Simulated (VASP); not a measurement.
# Zr4S8F (a cell with a defect) in VASP: single point with PBE+D3(BJ)

Aim: the single point of Zr4S8F (a cell with a defect) with PBE+D3(BJ).

All numbers are computed with VASP 6.6.1; they aren't measurements. Logs are shortened: lines on timing, memory, paths and dates and some standing lists are left out, and cuts for length are marked.

**1. The cell of the first run**

The cell holds a defect, 13 atoms: a = 6.779 Å, b = 6.779 Å, c = 7.272 Å, α = 105.55°, β = 105.55°, γ = 115.13°.

**2. Single point, PBE+D3(BJ)**

Contents of INCAR:

```
SYSTEM = Zr4S8F
PREC = Accurate ; ENCUT = 520
EDIFF = 1E-7 ; ISMEAR = 0
SIGMA = 0.05 ; LREAL = .False.
LASPH = .True. ; NELM = 100
ALGO = Normal ; ISIF = 2
LWAVE = .False. ; LCHARG = .True.
GGA = PE ; IVDW = 12
LELF = .True. ; LVHAR = .True.
NBANDS = 64
```

Contents of KPOINTS:

```
regular mesh
0
Gamma
  4 4 4
  0 0 0
```

Contents of POSCAR:

```
Zr4S8F
1.0
    1.8178853380      3.1486697677      5.7218809648
    1.8178853380      3.1486697677     -5.7218809648
   -7.2715413519      0.0000000000      0.0000000000
Zr S F
4 8 1
Direct
    0.0000000000      0.0000000000      0.0000000000
    0.0000000000      0.0000000000      0.5000000000
    0.5000000000      0.5000000000      0.0000000000
    0.5000000000      0.5000000000      0.5000000000
    0.4609493721      0.2057172946      0.6666666667
    0.4609493721      0.2057172946      0.1666666667
    0.9609493721      0.7057172946      0.6666666667
    0.9609493721      0.7057172946      0.1666666667
    0.5390506279      0.7942827054      0.3333333333
    0.5390506279      0.7942827054      0.8333333333
    0.0390506279      0.2942827054      0.3333333333
    0.0390506279      0.2942827054      0.8333333333
    0.2743338113     -0.1953810228     -0.1228097276
```

Potentials or basis: VASP PAW PBE potentials, release 64 (Zr_sv, S, F).

Started as:

```bash
cat potpaw_PBE.64/Zr_sv/POTCAR potpaw_PBE.64/S/POTCAR potpaw_PBE.64/F/POTCAR > POTCAR
mpirun -np 1 vasp_std > vasp.out
```

OUTCAR:

```text
SYSTEM = Zr4S8F
   PREC = Accurate
   ENCUT = 520
   EDIFF = 1E-7
   ISMEAR = 0
   LREAL = .False.
   LASPH = .True.
   NELM = 100
   ISIF = 2
   GGA = PE
   IVDW = 12
 IVDW          = 12

 ion  position               nearest neighbor table
   1  0.000  0.000  0.000-   7 2.56  11 2.56  10 2.56   6 2.56   8 2.56  12 2.56  13 2.89   4 3.64
                             4 3.64   2 3.64   2 3.64   3 3.64   3 3.64
   2  0.000  0.000  0.500-   8 2.56  12 2.56   9 2.56   5 2.56  11 2.56   7 2.56   3 3.64   3 3.64
                             1 3.64   1 3.64   4 3.64   4 3.64
   3  0.500  0.500  0.000-   5 2.56   9 2.56   8 2.56  12 2.56  10 2.56   6 2.56   2 3.64   2 3.64
                             4 3.64   4 3.64   1 3.64   1 3.64
   4  0.500  0.500  0.500-   6 2.56  10 2.56   7 2.56  11 2.56   5 2.56   9 2.56   1 3.64   1 3.64
                             3 3.64   3 3.64   2 3.64   2 3.64
   5  0.461  0.206  0.667-   3 2.56   2 2.56   4 2.56
   6  0.461  0.206  0.167-   4 2.56   1 2.56   3 2.56
   7  0.961  0.706  0.667-  13 1.95   1 2.56   4 2.56   2 2.56
   8  0.961  0.706  0.167-   2 2.56   3 2.56   1 2.56
   9  0.539  0.794  0.333-   3 2.56   2 2.56   4 2.56
  10  0.539  0.794  0.833-  13 1.93   4 2.56   1 2.56   3 2.56
  11  0.039  0.294  0.333-   1 2.56   4 2.56   2 2.56
  12  0.039  0.294  0.833-   2 2.56   3 2.56   1 2.56
  13  0.274  0.805  0.877-  10 1.93   7 1.95   1 2.89

  LATTYP: Found a face centered orthorhombic cell.
 ALAT       =     7.2715413519
 B/A-ratio  =     1.5737738914
 C/A-ratio  =     1.7320508076

  Lattice vectors:

 A1 = (  -5.4536560139,   3.1486697677,  -5.7218809648)
 A2 = (  -3.6357706759,   6.2973395354,   0.0000000000)
 A3 = (   1.8178853380,   3.1486697677,  -5.7218809648)

Analysis of symmetry for initial positions (statically):
=====================================================================
 Subroutine PRICEL returns:
 Original cell was already a primitive cell.

 Routine SETGRP: Setting up the symmetry group for a
 face centered orthorhombic supercell.

 Subroutine GETGRP returns: Found  1 space group operations
 (whereof  1 operations were pure point group operations)
 out of a pool of  8 trial point group operations.

The static configuration has the point symmetry C_1 .

Analysis of symmetry for dynamics (positions and initial velocities):
=====================================================================
 Subroutine PRICEL returns:
 Original cell was already a primitive cell.

 Routine SETGRP: Setting up the symmetry group for a
 face centered orthorhombic supercell.

 Subroutine GETGRP returns: Found  1 space group operations
 (whereof  1 operations were pure point group operations)
 out of a pool of  8 trial point group operations.

The dynamic configuration has the point symmetry C_1 .

 Subroutine INISYM returns: Found  1 space group operations
 (whereof  1 operations are pure point group operations),
 and found     1 'primitive' translations

----------------------------------------------------------------------------------------

                                     Primitive cell

  volume of cell :     262.0127

  direct lattice vectors                    reciprocal lattice vectors
     1.817885338  3.148669768  5.721880965     0.000000000  0.158797218  0.087383852
     1.817885338  3.148669768 -5.721880965     0.000000000  0.158797218 -0.087383852
    -7.271541352  0.000000000  0.000000000    -0.137522425  0.079398609  0.000000000

  length of vectors
     6.779288324  6.779288324  7.271541352     0.181252570  0.181252570  0.158797218

  position of ions in fractional coordinates (direct lattice)
     0.000000000  0.000000000  0.000000000
     0.000000000  0.000000000  0.500000000
     0.500000000  0.500000000  1.000000000
     0.500000000  0.500000000  0.500000000
     0.460949372  0.205717295  0.666666667
     0.460949372  0.205717295  0.166666667
     0.960949372  0.705717295  0.666666667
     0.960949372  0.705717295  0.166666667
     0.539050628  0.794282705  0.333333333
     0.539050628  0.794282705  0.833333333
     0.039050628  0.294282705  0.333333333
     0.039050628  0.294282705  0.833333333
     0.274333811  0.804618977  0.877190272

  ion indices of the primitive-cell ions
   primitive index   ion index
                 1           1
                 2           2
                 3           3
                 4           4
                 5           5
                 6           6
                 7           7
                 8           8
                 9           9
                10          10
                11          11
                12          12
                13          13

----------------------------------------------------------------------------------------

 KPOINTS: regular mesh

Automatic generation of k-mesh.
 Grid dimensions read from file:
 generate k-points for:    4    4    4

 Generating k-lattice:

  Cartesian coordinates                     Fractional coordinates (reciprocal lattice)
     0.000000000  0.039699305  0.021845963     0.250000000  0.000000000  0.000000000
     0.000000000  0.039699305 -0.021845963     0.000000000  0.250000000  0.000000000
    -0.034380606  0.019849652  0.000000000    -0.000000000 -0.000000000  0.250000000

  Length of vectors
     0.045313142  0.045313142  0.039699305

  Shift w.r.t. Gamma in fractional coordinates (k-lattice)
     0.000000000  0.000000000  0.000000000

 Subroutine IBZKPT returns following result:
 ===========================================

 Found     36 irreducible k-points:

 Following reciprocal coordinates:
            Coordinates               Weight
  0.000000  0.000000  0.000000      1.000000
  0.250000 -0.000000  0.000000      2.000000
 -0.000000  0.250000 -0.250000      2.000000
  0.000000 -0.250000  0.000000      2.000000
 -0.250000  0.000000  0.250000      2.000000
  0.500000 -0.000000  0.000000      1.000000
[... 16 lines left out ...]
  0.500000 -0.000000  0.250000      2.000000
 -0.000000  0.500000  0.250000      2.000000
 [... further k-points ...]
   k-points           NKPTS =     36   k-points in BZ     NKDIM =     36   number of bands    NBANDS=     64
   number of dos      NEDOS =    301   number of ions     NIONS =     13
   total plane-waves  NPLWV = 135000
   dimension x,y,z NGX =    50 NGY =   50 NGZ =   54
   dimension x,y,z NGXF=   100 NGYF=  100 NGZF=  108
   ions per type =               4   8   1
   NGX,Y,Z   is equivalent  to a cutoff of  12.26, 12.26, 12.35 a.u.
   NGXF,Y,Z  is equivalent  to a cutoff of  24.52, 24.52, 24.69 a.u.
 SYSTEM =  Zr4S8F
   PREC   = accura    normal or accurate (medium, high low for compatibility)
   ISTART =      0    job   : 0-new  1-cont  2-samecut
   ICHARG =      2    charge: 1-file 2-atom 10-const
   ISPIN  =      1    spin polarized calculation?
   LNONCOLLINEAR =      F non collinear calculations
   LSORBIT =      F    spin-orbit coupling
   LASPH  =      T    aspherical Exc in radial PAW
   ENCUT  =  520.0 eV  38.22 Ry    6.18 a.u.  12.60 12.60 13.52*2*pi/ulx,y,z
   NELM   =    100;   NELMIN=  2; NELMDL= -5     # of ELM steps
   EDIFF  = 0.1E-06   stopping-criterion for ELM
   LREAL  =      F    real-space projection
   EDIFFG = 0.1E-05   stopping-criterion for IOM
   NSW    =      0    number of steps for IOM
   IBRION =     -1    ionic relax: 0-MD 1-quasi-New 2-CG
   NFREE  =      0    steps in history (QN), initial steepest desc. (CG)
   ISIF   =      2    stress and relaxation
   ISYM   =      2    0-nonsym 1-usesym 2-fastsym
   POTIM  = 0.5000    time-step for ionic-motion
   TEBEG  =    0.0;   TEEND  =   0.0 temperature during run
   PSTRESS=    0.0 pullay stress
   NELECT =     103.0000    total number of electrons
   NUPDOWN=      -1.0000    fix difference up-down
   EMIN   =  10.00;   EMAX   =-10.00  energy-range for DOS
   EFERMI =   0.00;   METHOD = LEGACY
   ISMEAR =     0;   SIGMA  =   0.05  broadening in eV -4-tet -1-fermi 0-gaus
   EFERMI_NEDOS =   21; number of points for ismear=-14 and -15
   IALGO  =     38    algorithm
   IMIX   =      4    mixing-type and parameters
     AMIX     =   0.40;   BMIX     =  1.00
     AMIX_MAG =   1.60;   BMIX_MAG =  1.00
  volume/ion in A,a.u.               =      20.15       136.01
  Fermi-wavevector in a.u.,A,eV,Ry     =   1.199259  2.266272 19.568211  1.438223
  Thomas-Fermi vector in A             =   2.335127
   LORBIT       =      0    0 simple, 1 ext, 2 COOP (PROOUT), +10 PAW based schemes
   GGA     = PE    functional components
   LHFCALC =     F    Hartree Fock is set to
   AEXX    =    0.0000 exact exchange contribution
   IVDW    =    12    specifies the selected vdW correction
   LEPSILON=     F    determine dielectric tensor
   LRPA    =     F    only Hartree local field effects (RPA)
 non-spin polarized calculation
 Gauss-broadening in eV      SIGMA  =   0.05
  energy-cutoff  :      520.00
  volume of cell :      262.01
 maximum number of plane-waves:      7107
   NGX = 25   NGY = 25   NGZ = 27

 number of electron     103.0000001 magnetization

 Free energy of the ion-electron system (eV)
  ---------------------------------------------------
  ext. energy  EPLUGINS =         0.00000000
  ---------------------------------------------------
  free energy    TOTEN  =       -86.22314715 eV

  energy without entropy =      -86.21441667  energy(sigma->0) =      -86.21878191

 E-fermi :   5.7902     XC(G=0): -10.0094

 val. band max:        5.7758206364   @ k =   0.2500   0.2500   0.5000
 cond. band min:       5.7938148417   @ k =  -0.2500   0.5000   0.2500
 fundamental gap:      0.0179942054
 Fermi energy:         5.7902282257

 k-point     1 :       0.0000    0.0000    0.0000
  band No.  band energies     occupation
      1     -43.5051      2.00000
      2     -43.4889      2.00000
      3     -43.4654      2.00000
      4     -43.4190      2.00000
      5     -21.7160      2.00000
      6     -21.6891      2.00000
[... 1573 lines left out ...]
     62       8.7043      0.00000
     63       8.9694      0.00000

 [... further k-points ...]

 [bands above 63 left out]

------------------------ aborting loop because EDIFF is reached ----------------------------------------

 Edisp (eV)   -4.52987

 E8    (eV) :    -1.9065

  FORCE on cell =-STRESS in cart. coord.  units (eV):
  Direction    XX          YY          ZZ          XY          YZ          ZX
  --------------------------------------------------------------------------------------
  -------------------------------------------------------------------------------------
  Total       1.08341     5.23719     6.89865    -1.47964     2.30307     0.60382
  in kB       6.62491    32.02480    42.18446    -9.04780    14.08303     3.69229
  external pressure =       26.94 kB  Pullay stress =        0.00 kB

 VOLUME and BASIS-vectors are now :
 -----------------------------------------------------------------------------
  energy-cutoff  :      520.00
  volume of cell :      262.01
      direct lattice vectors                 reciprocal lattice vectors
     1.817885338  3.148669768  5.721880965     0.000000000  0.158797218  0.087383852
     1.817885338  3.148669768 -5.721880965     0.000000000  0.158797218 -0.087383852
    -7.271541352  0.000000000  0.000000000    -0.137522425  0.079398609  0.000000000

 POSITION                                       TOTAL-FORCE (eV/Angst)
 -----------------------------------------------------------------------------------
      0.00000      0.00000      0.00000        -0.045956     -0.059882     -0.200467
     -3.63577      0.00000      0.00000        -0.124571     -0.101012     -0.058180
      1.81789      3.14867      0.00000        -0.277096     -0.085870      0.340684
     -1.81789      3.14867      0.00000         0.091974     -0.343011     -0.041837
     -3.63577      2.09911      1.46041        -0.027353     -0.009607      0.016756
     -0.00000      2.09911      1.46041        -0.522698      1.138657     -0.794982
     -1.81789      5.24778      1.46041         0.763641     -1.070247     -1.738798
      1.81789      5.24778      1.46041         0.014536     -0.006687     -0.026777
      0.00000      4.19823     -1.46041         0.008956      0.052647      0.000816
     -3.63577      4.19823     -1.46041         0.789428      0.875715      1.867443
     -1.81789      1.04956     -1.46041        -0.027703      0.112988     -0.051043
     -5.45366      1.04956     -1.46041        -0.055600     -0.174572      0.107863
     -4.41711      3.39727     -3.03423        -0.587557     -0.329119      0.578520
 -----------------------------------------------------------------------------------
    total drift:                                0.000046      0.000442      0.000017

  FREE ENERGIE OF THE ION-ELECTRON SYSTEM (eV)
  ---------------------------------------------------
  free  energy   TOTEN  =       -90.7530213223 eV

  energy  without entropy=      -90.7442908421  energy(sigma->0) =      -90.74865608
```

Wall time 11 min (1 thread of Intel Xeon 6975P-C (Granite Rapids), shared host); peak memory 0.63 GiB.

What came out:

* Free energy: -90.7530 eV
* Pressure: 2.7 GPa
* Largest force: 2.208 eV/Å
* Band gap on the k mesh: zero (an odd number of electrons rules out a gap without spin polarisation)
* Dispersion energy per atom: -0.348 eV

Forces on the atoms (eV/Å):
```
Zr  -0.046 -0.060 -0.200
Zr  -0.125 -0.101 -0.058
Zr  -0.277 -0.086  0.341
Zr   0.092 -0.343 -0.042
S   -0.027 -0.010  0.017
S   -0.523  1.139 -0.795
S    0.764 -1.070 -1.739
S    0.015 -0.007 -0.027
S    0.009  0.053  0.001
S    0.789  0.876  1.867
S   -0.028  0.113 -0.051
S   -0.056 -0.175  0.108
F   -0.588 -0.329  0.579
```

Caveat: an odd number of electrons without spin polarisation forces a metal; a magnetic or distorted state may lie lower.
